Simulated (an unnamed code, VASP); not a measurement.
# CaTl: VASP beside the unnamed code

One calculation is typed for both programs; each brings its own data sets. How far apart do they land? The cell is taken from a series of runs on this material, whose earlier steps may have relaxed, scaled, displaced or heated it; both programs get it as it stands.

Main program and level: unnamed code; plane waves, with VASP 6.6.1 beside it; PBEsol.

### Step 1. Starting point

It takes space group Pm-3m (No. 221, cubic). Conventional cell: a = 3.826 Å, b = 3.826 Å, c = 3.826 Å, α = 90.00°, β = 90.00°, γ = 90.00°. Nearest to Ca lie 8 Tl at 3.31 Å. Tl has 8 Ca at 3.31 Å nearest. Farther neighbours are not listed.

### Step 2. The unnamed code: zone-centre phonons, PBEsol

Unnamed-code runs on norm-conserving files, of PseudoDojo where its log says so.

Second derivatives magnify differences that forces hide, and they need a tight electronic threshold.

input.yaml reads:

```yaml
crystal:
  lattice:
    - [3.825690237, 0.0, 0.0]
    - [0.0, 3.825690237, 0.0]
    - [0.0, 0.0, 3.825690237]
  atoms:
    - { symbol: Ca, position: [0.0, 0.0, 0.0] }
    - { symbol: Tl, position: [0.5, 0.5, 0.5] }
kpoints:
  mp_grid: { grid: [8, 8, 8] }
hamiltonian:
  xc: pbesol
  pseudopotentials: { kind: nc, accuracy: standard }
scf:
  occupations: { method: cold, width: 0.27211 }
output:
  eigenvalues: true
basis:
  ecutwfc: 925.187
phonons:
  method: dfpt
```

Launch:

```bash
dft run input.yaml --threads 4 --pin off --max-ram 8192MiB --backend cpu --events-out ev --progress --plain --runs-dir out
```

Numbers of over 12 decimals in the logs are rounded to 6 here.

Log:

```text
Warning: basis.ecutwfc = 925.187 eV is below the records' recommended 925.187132 eV, and the density's cutoff is lower with it unless basis.ecutrho_ratio is high enough to keep the records' density cutoff: compare with a run at a higher cutoff
Engine: dft, aarch64-unknown-linux-gnu
Pseudopotentials: kind: nc
Pseudopotential: Ca, nc, valence charge 10, recommended cutoff 925.187132 eV (normal), Ca.nc.paw (PseudoDojo's, or run here from an input of PseudoDojo's; its table is named by hamiltonian.pseudopotentials.accuracy)
Pseudopotential: Tl, nc, valence charge 13, recommended cutoff 843.552974 eV (normal), Tl.nc.paw (PseudoDojo's, or run here from an input of PseudoDojo's; its table is named by hamiltonian.pseudopotentials.accuracy)
Functional definition: PBEsol
  exchange = pbesol_x
  correlation = pbesol_c
Crystal: 2 atoms, lattice volume = 55.992 Å³
Basis set: ecut = 925.187 eV, 3695 PW (Γ), exchange–correlation on 80×80×80 points (8 copies of the dense FFT grid, shifted against one another)
Bands: 16, of which v1, the nominal top of the filled ones, is band 12 counted from 1 (11 counted from 0)
Symmetry: 48 space group operations
k-points: 75 of 512 (irreducible under 8 space group operations, time reversal used)
Non-local potential: Ca, projectors of the file, l = 0: 2, l = 1: 2, l = 2: 2
Non-local potential: Tl, projectors of the file, l = 0: 2, l = 1: 2, l = 2: 2
Initial density: superposition of atomic densities (chi_scale 0.1, normalization cell, long waves kept (reshape's long-wave potential 0.00 eV rms))
Initial wavefunctions: pseudopotential atomic-orbital guess
Functional: x = pbesol(κ = 0.804, μ = 0.123457), c = pbesol(β = 0.046)
SCF iter   1: F=—  HF=-2704.668683 eV  |F-HF|=—  |Δ(HF+E_count)|=         —  Δρ=4.37e-2  dr2=1.85e0  ethr=3.10e-3  ⟨swp⟩=7.1  Hψ=8207  notcnv=0
preconditioner: auto → Kerker (q_TF=auto, 2.352 Å⁻¹)  [metal: Δε(μ)=0.092 eV  Ē_g=9.414 eV  σ=0.272 eV  W_gap=0.20  n_scr=18 (ndim 8)  ℏωp=19.2 eV  f_vac=0.000  D(μ)=1.64/eV (n_scr^D=6)]
SCF iter   2: F=—  HF=-2704.148290 eV  |F-HF|=—  |Δ(HF+E_count)|=   5.20e-1  S|Δr|=    0.00e0  Δρ=1.98e-2  dr2=4.64e-1  ethr=3.10e-3  ⟨swp⟩=2.8  Hψ=2620  notcnv=0
SCF iter   3: F=—  HF=-2703.981743 eV  |F-HF|=—  |Δ(HF+E_count)|=   1.67e-1  S|Δr|=    0.00e0  Δρ=4.34e-3  dr2=1.38e-2  ethr=2.02e-3  ⟨swp⟩=2.5  Hψ=2266  notcnv=0
SCF iter   4: F=—  HF=-2703.977204 eV  |F-HF|=—  |Δ(HF+E_count)|=   4.54e-3  S|Δr|=    0.00e0  Δρ=7.35e-4  dr2=1.69e-4  ethr=6.01e-5  ⟨swp⟩=2.0  Hψ=1848  notcnv=0
SCF iter   5: F=—  HF=-2703.977211 eV  |F-HF|=—  |Δ(HF+E_count)|=   7.63e-6  S|Δr|=    0.00e0  Δρ=1.52e-4  dr2=1.43e-5  ethr=7.33e-7  ⟨swp⟩=2.3  Hψ=1899  notcnv=0
SCF iter   6: F=—  HF=-2703.977213 eV  |F-HF|=—  |Δ(HF+E_count)|=   1.59e-6  S|Δr|=    0.00e0  Δρ=3.67e-5  dr2=7.02e-7  ethr=6.21e-8  ⟨swp⟩=2.8  Hψ=2046  notcnv=0
SCF iter   7: F=—  HF=-2703.977213 eV  |F-HF|=—  |Δ(HF+E_count)|=   3.44e-7  S|Δr|=    0.00e0  Δρ=7.22e-6  dr2=2.57e-8  ethr=3.05e-9  ⟨swp⟩=2.1  Hψ=1947  notcnv=0
SCF iter   8: F=—  HF=-2703.977213 eV  |F-HF|=—  |Δ(HF+E_count)|=   1.85e-9  S|Δr|=    0.00e0  Δρ=1.21e-6  dr2=5.77e-10  ethr=1.12e-10  ⟨swp⟩=2.0  Hψ=1815  notcnv=0
SCF iter   9: F=-2703.977213 eV  HF=-2703.977213 eV  |F-HF|=2.27e-12  |Δ(HF+E_count)|=  2.16e-10  S|Δr|=    0.00e0  Δρ=1.82e-7  dr2=8.60e-12  ethr=1.00e-12  ⟨swp⟩=7.3  Hψ=8314  notcnv=0
SCF 1 converged in 9 iterations: F = -2703.977213 eV  dr2 = 8.60e-12
DFPT response loops at Γ: preconditioner auto → Kerker (q_TF=auto, 2.352 Å⁻¹) (partly filled bands, converged f_vac=0.000); β = 1.00, the filter's whole step (`scf.mixing.beta` (0.50) is not read by the response loops under this deck's `scf.mixing.preconditioner`; to damp them name `kerker` or `kerker_dos`, under which they read `scf.mixing.beta`, and type it under 1.00, their step now; both keys bind the ground state too); Broyden in place of MSR1
SCF converged after 9 iterations
Stability not checked: this state was not tested for a lower state beside it, because cold or Methfessel-Paxton smearing, or corrected tetrahedra, fill the levels in a way that the test cannot read (fill_not_monotonic; see scf.lower_state_search)
Free energy (F): -2703.977213 eV
Harris-Foulkes:  -2703.977213 eV  (|F-HF|=2.27e-12)
Internal energy: -2703.961341 eV  (E = F + TS)
E sigma→0 (E₀):  -2703.971922 eV
Entropy (-TS):   -0.015873 eV (-7.936 meV/atom)
Fermi energy:    9.585572 eV
--- Per-component energies (eV) ---
  E_band       = -126.506513
  E_kinetic    = 1211.088287
  E_local      = -1678.081871  (includes V_loc(G=0)·N_el)
  E_nonlocal   = -196.306277
  E_hartree    = 503.872530
  E_xc         = -715.758230
  E_vxc        = -470.951716  (∫ρ·V_xc dr)
  E_ewald      = -1828.775779
  E_smearing   = -0.015873  (= −TS)
  E_closure    = -0.000000  (closes the sum)
  Σ components = -2703.977213   (vs F -2703.977213, Δ=0.00e0)
--- Band table (eV; the first three rows and the last of 75) ---
  k-point 0: bands = [... 8 lower, -1.7506, 1.1443, 10.9471, 10.9471, 12.7157, 12.7157, 12.7157, 13.7530]
  k-point 1: bands = [... 8 lower, -1.7487, 1.3095, 10.2261, 10.9789, 12.3272, 12.3272, 12.4079, 13.7463]
  k-point 2: bands = [... 8 lower, -1.7441, 1.7851, 8.5213, 11.0599, 11.8131, 11.8131, 12.8547, 13.7301]
  k-point 74: bands = [... 8 lower, -1.5758, 5.3703, 8.2161, 8.2161, 8.2161, 13.5431, 13.5431, 13.5431]
--- Phonons (Γ-DFPT): 2 representative perturbations + reference, on 75 of 512 k-points (Σ response iterations 6) ---
  k mesh reduced under 8 symmetry operations, with k and −k counted as one. Each operation leaves every solved perturbation unchanged. A smaller set is not used because it would not reduce the number of displacements times k-points to solve
  ASR residual: 3.941e-4 → 0.000e0 eV/Å²; symmetrization residual: 1.445e-5 eV/Å²
  ASR residual per site (eV/Å²): 3.94e-4 1.64e-5
  Γ frequencies (cm⁻¹): 0.00 0.00 0.00 134.70 134.70 134.70
  non-analytic LO–TO correction: not included (Born effective charges unavailable; polar crystals: no LO–TO splitting at Γ)
```

Run time: 11 s. Hardware: 4 threads of Arm Neoverse V2, shared host.

### Step 3. VASP: zone-centre phonons, PBEsol

The same cell, functional, mesh and smearing now go to VASP, with its own data sets.

Lines of VASP's logs that name or quote its potential files are left out.

INCAR reads:

```
SYSTEM = CaTl
PREC = Accurate
ENCUT = 500
EDIFF = 1E-08
NELM = 120
ISMEAR = 1
SIGMA = 0.27211
LREAL = .FALSE.
ALGO = Normal
GGA = PS
NBANDS = 17
LORBIT = 11
LWAVE = .FALSE.
LCHARG = .FALSE.
ISIF = 2
IBRION = 8
LASPH = .TRUE.
GGA_COMPAT = .FALSE.
KPAR = 2
```

POSCAR reads:

```
CaTl
1.0
    3.8256902370      0.0000000000      0.0000000000
    0.0000000000      3.8256902370      0.0000000000
    0.0000000000      0.0000000000      3.8256902370
Ca Tl
1 1
Direct
    0.0000000000      0.0000000000      0.0000000000
    0.5000000000      0.5000000000      0.5000000000
```

KPOINTS reads:

```
Automatic mesh
0
Gamma
8 8 8
0 0 0
```

PAW data sets: Ca_sv and Tl_d (PBE family, release 64).

Launch:

```bash
mpirun -np 2 vasp_std
```

Log:

```text
[banner, memory and clock lines left out]
running    2 mpi-ranks, on    1 nodes
 distrk:  each k-point on    1 cores,    2 groups
 distr:  one band on    1 cores,    1 groups

 POSCAR found type information on POSCAR CaTl
 POSCAR found :  2 types and       2 ions
|                                                                             |
|               ----> ADVICE to this user running VASP <----                  |
|                                                                             |
|     You enforced a specific xc type in the INCAR file but a different       |
|     [... a line on the potential file left out ...]
|     I HOPE YOU KNOW WHAT YOU ARE DOING!                                     |
|                                                                             |

 LDA part: xc-table for (Slater+PW92), standard interpolation
 POSCAR, INCAR and KPOINTS ok, starting setup
 FFT: planning ... GRIDC
 FFT: planning ... GRID_SOFT
 FFT: planning ... GRID
 WAVECAR not read
 entering main loop
       N       E                     dE             d eps       ncg     rms          rms(c)
DAV:   1     0.147912059307E+03    0.14791E+03   -0.11572E+04  1190   0.123E+03
DAV:   2    -0.235625280382E+01   -0.15027E+03   -0.14841E+03  1283   0.311E+02
DAV:   3    -0.580508668131E+01   -0.34488E+01   -0.34191E+01  1836   0.439E+01
DAV:   4    -0.589842690231E+01   -0.93340E-01   -0.93000E-01  1533   0.528E+00
DAV:   5    -0.590006802899E+01   -0.16411E-02   -0.16407E-02  1758   0.681E-01    0.350E+00
DAV:   6    -0.577753502347E+01    0.12253E+00   -0.30968E-01  1486   0.388E+00    0.210E+00
DAV:   7    -0.576062398822E+01    0.16911E-01   -0.57524E-02  1292   0.203E+00    0.884E-01
DAV:   8    -0.575797493261E+01    0.26491E-02   -0.76207E-03  1674   0.732E-01    0.683E-02
DAV:   9    -0.575802415784E+01   -0.49225E-04   -0.19188E-04  1459   0.110E-01    0.360E-02
DAV:  10    -0.575803054371E+01   -0.63859E-05   -0.31440E-05  1603   0.353E-02    0.350E-03
DAV:  11    -0.575803006369E+01    0.48001E-06   -0.10477E-06  1429   0.890E-03    0.135E-03
DAV:  12    -0.575803006801E+01   -0.43206E-08   -0.17977E-07  1511   0.270E-03    0.329E-04
DAV:  13    -0.575803006343E+01    0.45843E-08   -0.10200E-08   837   0.822E-04
   1 F= -.57580301E+01 E0= -.57534929E+01  d E =-.136116E-01
 Linear response reoptimize wavefunctions to high precision
DAV:   1    -0.575803005738E+01    0.60509E-08   -0.10381E-09   889   0.241E-04
DAV:   2    -0.575803005733E+01    0.47294E-10   -0.21512E-10   660   0.987E-05
 Linear response DOF=           2
 Linear response progress:
  Degree of freedom:   1/  2
       N       E                     dE             d eps       ncg     rms          rms(c)
RMM:   1    -0.446109549712E+00   -0.44611E+00    0.23164E+00  3132   0.110E+01
RMM:   2    -0.402045963601E+00    0.44064E-01   -0.12212E-01  4055   0.208E+00    0.166E-01
RMM:   3    -0.403803830159E+00   -0.17579E-02   -0.16143E-02  4676   0.524E-01    0.126E-01
RMM:   4    -0.404247157469E+00   -0.44333E-03   -0.23556E-03  5225   0.210E-01    0.621E-02
RMM:   5    -0.404277661747E+00   -0.30504E-04   -0.59540E-04  5365   0.828E-02    0.196E-02
RMM:   6    -0.404256687099E+00    0.20975E-04   -0.89385E-05  5500   0.326E-02    0.336E-03
RMM:   7    -0.404247113398E+00    0.95737E-05   -0.32487E-05  5426   0.155E-02    0.451E-03
RMM:   8    -0.404225643438E+00    0.21470E-04   -0.12914E-05  5567   0.866E-03    0.128E-03
RMM:   9    -0.404224473076E+00    0.11704E-05   -0.10176E-05  5640   0.502E-03    0.337E-04
RMM:  10    -0.404224502268E+00   -0.29192E-07   -0.72507E-06  6001   0.323E-03    0.324E-04
RMM:  11    -0.404223848269E+00    0.65400E-06   -0.60346E-06  5881   0.237E-03    0.152E-04
RMM:  12    -0.404223989167E+00   -0.14090E-06   -0.44737E-06  6063   0.183E-03    0.145E-04
RMM:  13    -0.404224089433E+00   -0.10027E-06   -0.36425E-06  5956   0.150E-03    0.133E-04
RMM:  14    -0.404223382658E+00    0.70678E-06   -0.28388E-06  5201   0.135E-03    0.115E-04
RMM:  15    -0.404224045695E+00   -0.66304E-06   -0.23208E-06  4992   0.121E-03    0.225E-05
RMM:  16    -0.404224307885E+00   -0.26219E-06   -0.18477E-06  5414   0.972E-04    0.179E-05
RMM:  17    -0.404224488985E+00   -0.18110E-06   -0.14924E-06  5608   0.840E-04    0.219E-05
RMM:  18    -0.404224601360E+00   -0.11238E-06   -0.12285E-06  5853   0.730E-04    0.209E-05
 first order change of Fermi-energy  -0.29270E-04
 force on displaced ion       1 direction 1 :  -2.264   0.000  -0.000
 Linear response progress:
  Degree of freedom:   2/  2
       N       E                     dE             d eps       ncg     rms          rms(c)
RMM:   1    -0.335603846640E+00   -0.33560E+00   -0.22426E-01  4188   0.331E+00
RMM:   2    -0.336714910314E+00   -0.11111E-02   -0.30723E-03  4237   0.404E-01    0.377E-02
RMM:   3    -0.336660968017E+00    0.53942E-04   -0.27547E-04  4825   0.877E-02    0.220E-02
RMM:   4    -0.336649096964E+00    0.11871E-04   -0.92943E-05  4842   0.498E-02    0.551E-03
RMM:   5    -0.336653194167E+00   -0.40972E-05   -0.20809E-05  4951   0.155E-02    0.312E-03
RMM:   6    -0.336642873171E+00    0.10321E-04   -0.58149E-06  5071   0.793E-03    0.953E-04
RMM:   7    -0.336629092393E+00    0.13781E-04   -0.15477E-06  5402   0.347E-03    0.219E-04
RMM:   8    -0.336624769219E+00    0.43232E-05    0.31553E-07  5270   0.168E-03    0.608E-05
RMM:   9    -0.336624150121E+00    0.61910E-06    0.21434E-06  5714   0.828E-04    0.514E-05
RMM:  10    -0.336623370221E+00    0.77990E-06    0.15077E-06  5149   0.560E-04    0.505E-05
RMM:  11    -0.336623828834E+00   -0.45861E-06    0.10117E-06  5215   0.331E-04    0.101E-05
RMM:  12    -0.336623770261E+00    0.58574E-07    0.80088E-07  5802   0.187E-04    0.858E-06
RMM:  13    -0.336623760307E+00    0.99539E-08    0.48042E-07  5778   0.109E-04    0.896E-06
RMM:  14    -0.336623660787E+00    0.99520E-07    0.36820E-07  5258   0.754E-05    0.222E-06
RMM:  15    -0.336623621515E+00    0.39272E-07    0.20825E-07  5727   0.493E-05    0.176E-06
RMM:  16    -0.336623585823E+00    0.35692E-07    0.15086E-07  5294   0.359E-05    0.227E-06
RMM:  17    -0.336623601236E+00   -0.15413E-07    0.90445E-08  5090   0.262E-05    0.591E-07
RMM:  18    -0.336623601264E+00   -0.28512E-10    0.67788E-08  4527   0.201E-05    0.705E-07
 first order change of Fermi-energy  -0.18951E-03
 force on displaced ion       2 direction 1 :  -2.216   0.000  -0.000
 Linear response finished
```

From OUTCAR (step 3):

```text
ion  position               nearest neighbor table
   1  0.000  0.000  0.000-   2 3.31   2 3.31   2 3.31   2 3.31   2 3.31   2 3.31   2 3.31   2 3.31

  LATTYP: Found a simple cubic cell.
 ALAT       =     3.8256902370

 Subroutine GETGRP returns: Found 48 space group operations
 (whereof 48 operations were pure point group operations)

The static configuration has the point symmetry O_h .

 Found     35 irreducible k-points:

   k-points           NKPTS =     35   k-points in BZ     NKDIM =     35   number of bands    NBANDS=     17

   dimension x,y,z NGX =    28 NGY =   28 NGZ =   28
   dimension x,y,z NGXF=    56 NGYF=   56 NGZF=   56

   ENCUT  =  500.0 eV  36.75 Ry    6.06 a.u.   6.98  6.98  6.98*2*pi/ulx,y,z

   NELECT =      23.0000    total number of electrons

 k-points in reciprocal lattice and weights: Automatic mesh
   0.00000000  0.00000000  0.00000000       0.002
   0.12500000  0.00000000  0.00000000       0.012
   0.25000000  0.00000000  0.00000000       0.012
   0.37500000  0.00000000  0.00000000       0.012
   0.50000000  0.00000000  0.00000000       0.006
   0.12500000  0.12500000  0.00000000       0.023
   0.25000000  0.12500000  0.00000000       0.047
   0.37500000  0.12500000  0.00000000       0.047
   0.50000000  0.12500000  0.00000000       0.023
[...]
0.50000000  0.50000000  0.37500000       0.012
   0.50000000  0.50000000  0.50000000       0.002

 average (electrostatic) potential at core
       1 -44.8146       2 -84.2002

  Total        0.0066091      0.0066091      0.0066091      0.0000000     -0.0000000      0.0000000
  in kB        0.1891147      0.1891147      0.1891147      0.0000000     -0.0000000      0.0000000
  external PRESSURE =       0.1891147 kB  Pullay stress =       0.0000000 kB

  energy-cutoff  :      500.00
  volume of cell :       55.99
      direct lattice vectors                 reciprocal lattice vectors
     3.825690237  0.000000000  0.000000000     0.261390739  0.000000000  0.000000000
     0.000000000  3.825690237  0.000000000     0.000000000  0.261390739  0.000000000
     0.000000000  0.000000000  3.825690237     0.000000000  0.000000000  0.261390739

 POSITION                                       TOTAL-FORCE (eV/Angst)
 -----------------------------------------------------------------------------------
      0.00000      0.00000      0.00000         0.000000      0.000000      0.000000
      1.91285      1.91285      1.91285         0.000000      0.000000      0.000000
 -----------------------------------------------------------------------------------
    total drift:                                0.000000      0.000000      0.000000

 Eigenvectors and eigenvalues of the dynamical matrix
 ----------------------------------------------------

   1 f  =    4.056581 THz    25.488249 2PiTHz  135.312969 cm-1    16.776662 meV
             X         Y         Z           dx          dy          dz
      0.000000  0.000000  0.000000     0.000000   -0.915949    0.000000
      1.912845  1.912845  1.912845     0.000000    0.401295    0.000000

   2 f  =    4.056581 THz    25.488249 2PiTHz  135.312969 cm-1    16.776662 meV
             X         Y         Z           dx          dy          dz
      0.000000  0.000000  0.000000     0.000000   -0.000000   -0.915949
      1.912845  1.912845  1.912845     0.000000   -0.000000    0.401295

   3 f  =    4.056581 THz    25.488249 2PiTHz  135.312969 cm-1    16.776662 meV
             X         Y         Z           dx          dy          dz
      0.000000  0.000000  0.000000     0.915949    0.000000    0.000000
      1.912845  1.912845  1.912845    -0.401295    0.000000    0.000000

   4 f/i=    0.015991 THz     0.100473 2PiTHz    0.533396 cm-1     0.066133 meV
             X         Y         Z           dx          dy          dz
      0.000000  0.000000  0.000000     0.040711   -0.398983   -0.013887
      1.912845  1.912845  1.912845     0.092923   -0.910672   -0.031696

   5 f/i=    0.015991 THz     0.100473 2PiTHz    0.533396 cm-1     0.066133 meV
             X         Y         Z           dx          dy          dz
      0.000000  0.000000  0.000000     0.005122   -0.013436    0.401038
      1.912845  1.912845  1.912845     0.011690   -0.030667    0.915361

   6 f/i=    0.015991 THz     0.100473 2PiTHz    0.533396 cm-1     0.066133 meV
             X         Y         Z           dx          dy          dz
      0.000000  0.000000  0.000000     0.399192    0.040863   -0.003729
      1.912845  1.912845  1.912845     0.911148    0.093268   -0.008512

 ELASTIC MODULI CONTR FROM IONIC RELAXATION (kBar)
 Direction    XX          YY          ZZ          XY          YZ          ZX
 --------------------------------------------------------------------------------
 XX           0.0000      0.0000      0.0000      0.0000      0.0000      0.0000
 YY           0.0000      0.0000      0.0000      0.0000      0.0000      0.0000
 ZZ           0.0000      0.0000      0.0000      0.0000      0.0000      0.0000
 XY           0.0000      0.0000      0.0000      0.0000      0.0000      0.0000
 YZ           0.0000      0.0000      0.0000      0.0000      0.0000      0.0000
 ZX           0.0000      0.0000      0.0000      0.0000      0.0000      0.0000
 --------------------------------------------------------------------------------
```

### Step 4. Comparison

Known differences besides the potentials themselves: cold smearing in the unnamed code, first-order Methfessel-Paxton in VASP; the cutoff is 925.187 eV in the unnamed code and 500 eV in VASP. Total energies have different zeros and are not compared.

The two programs side by side:

```
                  quantity  unnamed  VASP  difference
optical mode 1 to 3 (cm⁻¹)   134.7  135.3     -0.45 %
```

Modes are paired by rising frequency, not by their patterns, so a pair may set unlike modes beside each other; they are those without the splitting of longitudinal modes.

### Step 5. Outcome

| Property | Result |
| --- | --- |
| r.m.s. difference of the optical zone-centre modes, each program's sorted by frequency (zone-centre phonons, PBEsol) | 0.61 cm⁻¹ |

In words: The r.m.s. difference of the optical zone-centre modes, each program's sorted by frequency is 0.61 cm⁻¹ (zone-centre phonons, PBEsol). How closely two codes agree says nothing of how well the functional describes the real material.

[Lines on the potential files, build, host, timing and source positions are cut from VASP's logs without a mark.]

[Logs are printed without paths, hosts, clocks, repeated set-up lines and the standing remarks that a program may print on its own settings, such as how far it seeks lower states.]

[Hosts, paths, dates, database ids (printed as entryN), source tags and the programs' standing remarks are cut or masked in the printed files.]

[VASP runs that did not converge can be left out without a line of their own.]
